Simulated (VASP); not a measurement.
# BP, self-consistent run: which settings are enough?

BP, P1 (no. 1), 36 atoms in the cell. PBE; PAW potentials P, B (PBE set). VASP 6.6.1.

Wanted: energy within 0.5 meV/atom; forces within 0.003 eV/Å.

What the run is for: forces in a large cell; Accuracy asked: tight; Cell repeated: 3 × 3 × 2.

POSCAR:
```
BP
1.0
    0.0000000000      6.8070000000      6.8070000000
    6.8070000000      0.0000000000      6.8070000000
    4.5380000000      4.5380000000      0.0000000000
P B
18 18
Direct
    0.2506640000      0.2537030000      0.3709480000
    0.2461070000      0.2558640000      0.8743790000
    0.2484180000      0.5835970000      0.3726390000
    0.2496720000      0.5785780000      0.8887470000
    0.2546090000      0.9090430000      0.3852960000
    0.2512780000      0.9176860000      0.8813220000
    0.5822260000      0.2527550000      0.3757730000
    0.5844230000      0.2471140000      0.8815780000
    0.5890090000      0.5753170000      0.3763100000
    0.5766940000      0.5881120000      0.8731770000
    0.5816430000      0.9213900000      0.3772710000
    0.5856930000      0.9158000000      0.8724360000
    0.9204720000      0.2499260000      0.3768820000
    0.9178220000      0.2567910000      0.8708130000
    0.9114250000      0.5798730000      0.3811860000
[... 8 lines left out ...]
    0.0017130000      0.6641580000      0.5071250000
    0.3264090000      0.0011870000      0.0037380000
    0.3292190000      0.0036620000      0.4991360000
    0.3330450000      0.3298810000     -0.0010400000
    0.3276790000      0.3282640000      0.5048510000
    0.3286530000      0.6627060000      0.0029720000
    0.3292020000      0.6738820000      0.4909750000
    0.6697860000     -0.0007150000      0.0021100000
    0.6595550000      0.0035510000      0.4963990000
    0.6732690000      0.3252040000      0.0007490000
    0.6660980000      0.3316090000      0.5058220000
    0.6629570000      0.6645670000      0.0024440000
    0.6683940000      0.6674730000      0.4964300000
```

The series start from Plane-wave cutoff (eV): 370; Projection operators (LREAL): Auto, ROPT -0.00025; Precision mode (PREC): Normal; Electronic threshold (eV): 1e-5; Parallel layout: defaults; Program: vasp_std; Electronic algorithm: ALGO=Normal; Bands a block (NSIM): NSIM=4; Data layout and linear algebra: defaults. Each series keeps the choices made before it, and each single choice may use up half of a tolerance.

## Plane-wave cutoff (eV)

| Plane-wave cutoff (eV) | Energy less reference (meV/atom) | Forces, largest deviation (eV/Å) | SCF iterations | Time (s) |
|---|---|---|---|---|
| 290 | 13.82 | 0.0110 | 14 | 7.5 |
| 320 | 4.75 | 0.0064 | 14 | 7.9 |
| 370 | 0.80 | 0.0037 | 14 | 9.5 |
| 420 | 0.20 | 0.0032 | 14 | 9.8 |
| 510 (reference) | 0.00 | 0.0000 | 14 | 13 |

Chosen: 510; the next looser run is off by more than half of the tolerance, so convergence isn't shown beyond this value.

## Projection operators (LREAL)

| Projection operators (LREAL) | Energy less reference (meV/atom) | Forces, largest deviation (eV/Å) | SCF iterations | Time (s) |
|---|---|---|---|---|
| Auto, ROPT -0.005 | -2.38 | 0.1318 | 14 | 12 |
| Auto, ROPT -0.002 | -0.79 | 0.0664 | 14 | 11 |
| Auto, ROPT -0.001 | -0.23 | 0.0674 | 14 | 11 |
| Auto, ROPT -0.0005 | -0.17 | 0.0229 | 14 | 12 |
| Auto, ROPT -0.00025 | -0.37 | 0.0021 | 14 | 13 |
| Auto, ROPT -0.0001 | -0.25 | 0.0021 | 14 | 14 |
| False (reference) | 0.00 | 0.0000 | 14 | 14 |

Chosen: False; the one before it in the list is off by more than half of the tolerance.

## Precision mode (PREC)

| Precision mode (PREC) | Energy less reference (meV/atom) | Forces, largest deviation (eV/Å) | SCF iterations | Time (s) |
|---|---|---|---|---|
| SingleN | 0.02 | 0.0018 | 14 | 13 |
| Normal | 0.00 | 0.0002 | 14 | 14 |
| Accurate (reference) | 0.00 | 0.0000 | 14 | 20 |

Chosen: Normal, the loosest value from which every tighter one stays within half of the tolerance.

## Electronic threshold (eV)

| Electronic threshold (eV) | Energy less reference (meV/atom) | Forces, largest deviation (eV/Å) | SCF iterations | Time (s) |
|---|---|---|---|---|
| 0.001 | 0.00 | 0.0012 | 11 | 12 |
| 0.0001 | 0.00 | 0.0004 | 12 | 12 |
| 1e-5 | 0.00 | 0.0002 | 14 | 14 |
| 1e-6 | 0.00 | 0.0001 | 14 | 14 |
| 1e-7 (reference) | 0.00 | 0.0000 | 16 | 15 |

Chosen: 0.001.

## Parallel layout

| Parallel layout | Energy less reference (meV/atom) | Forces, largest deviation (eV/Å) | SCF iterations | Time (s) |
|---|---|---|---|---|
| defaults | 0.00 | 0.0000 | 11 | 12 |
| NCORE=2 | 0.00 | 0.0007 | 11 | 11 |
| NCORE=4 | 0.00 | 0.0007 | 11 | 9.9 |
| NCORE=8 | 0.00 | 0.0008 | 11 | 9.6 |
| NPAR=2 | 0.00 | 0.0007 | 11 | 9.9 |

Chosen: defaults; no other choice that stays within half of the tolerance saves 30 % of the time.

## Program

| Program | Energy less reference (meV/atom) | Forces, largest deviation (eV/Å) | SCF iterations | Time (s) |
|---|---|---|---|---|
| vasp_std | 0.00 | 0.0000 | 11 | 12 |
| vasp_gam | 0.00 | 0.0005 | 11 | 8.1 |

Chosen: vasp_gam, the fastest of those that stay within half of the tolerance.

## Electronic algorithm

| Electronic algorithm | Energy less reference (meV/atom) | Forces, largest deviation (eV/Å) | SCF iterations | Time (s) |
|---|---|---|---|---|
| ALGO=Normal | 0.00 | 0.0000 | 11 | 8.1 |
| ALGO=Fast | 0.00 | 0.0045 | 13 | 8.5 |
| ALGO=VeryFast | 0.00 | 0.0043 | 18 | 9.4 |
| ALGO=All ISEARCH=1 | 0.00 | 0.0112 | 14 | 12 |

Chosen: ALGO=Normal.

All of these runs have EDIFF = 0.001, as chosen above.

## Bands a block (NSIM)

| Bands a block (NSIM) | Energy less reference (meV/atom) | Forces, largest deviation (eV/Å) | SCF iterations | Time (s) |
|---|---|---|---|---|
| NSIM=4 | 0.00 | 0.0000 | 11 | 8.1 |
| NSIM=1 | 0.00 | 0.0000 | 11 | 8.6 |
| NSIM=2 | 0.00 | 0.0000 | 11 | 8.1 |
| NSIM=8 | 0.00 | 0.0007 | 11 | 8.9 |
| NSIM=16 | 0.00 | 0.0009 | 11 | 8.9 |

Chosen: NSIM=4.

## Data layout and linear algebra

| Data layout and linear algebra | Energy less reference (meV/atom) | Forces, largest deviation (eV/Å) | SCF iterations | Time (s) |
|---|---|---|---|---|
| defaults | 0.00 | 0.0000 | 11 | 8.1 |
| LPLANE=False | 0.00 | 0.0000 | 11 | 8.8 |
| LSCALAPACK=False | 0.00 | 0.0000 | 11 | 8.2 |
| LSCALU=True | 0.00 | 0.0000 | 11 | 8.4 |

Chosen: defaults.

## All choices together

| Input | Energy less reference (meV/atom) | Forces, largest deviation (eV/Å) | Time (s) |
|---|---|---|---|
| the program's defaults (naive) | 5.01 | 0.0513 | 5.5 |
| chosen settings | 0.00 | 0.0011 | 8.1 |
| reference settings throughout | 0.00 | 0.0000 | 25 |

The chosen settings stay within the tolerance of the reference run, but the reference itself isn't shown to be converged in: Plane-wave cutoff (eV).

## The input

INCAR:
```
SYSTEM = BP
  GGA = PE
  ISMEAR = 0
  SIGMA = 0.03
  LWAVE = .FALSE.
  LCHARG = .FALSE.
  ISIF = 2
  ISYM = 0
  PREC = Normal
  LASPH = .TRUE.
  LREAL = .FALSE.
  ALGO = Normal
  EDIFF = 0.001
  NELM = 120
  GGA_COMPAT = .FALSE.
  ENCUT = 510
  EFERMI = MIDGAP
  NSIM = 4
```

KPOINTS:
```
k-points
0
Gamma
  1 1 1
```

Commands:
```
cat potpaw_PBE.64/P/POTCAR potpaw_PBE.64/B/POTCAR > POTCAR
mpirun -np 8 vasp_gam > vasp.out
```

Limits: Only the k mesh 1 × 1 × 1 was run, so its error is untested.

The chosen input took VASP 6.6.1 8.1 s on 8 cores (Intel Xeon Platinum 8488C (Sapphire Rapids)), a shared host.

## An input that fails: Gamma-only program on a mesh of k points

VASP's message: You are using the Gamma-point-only version with more than one k-point or some other non-Gamma k-point.

k mesh: 1 × 1 × 1 becomes 2 × 2 × 2.

Changes against the starting input:
```
- NELM = 120
+ NELM = 62
- vasp_std
+ vasp_gam
(KPOINTS)
-k-points
+Automatic mesh
-  1 1 1
+  2 2 2
+  0 0 0
```
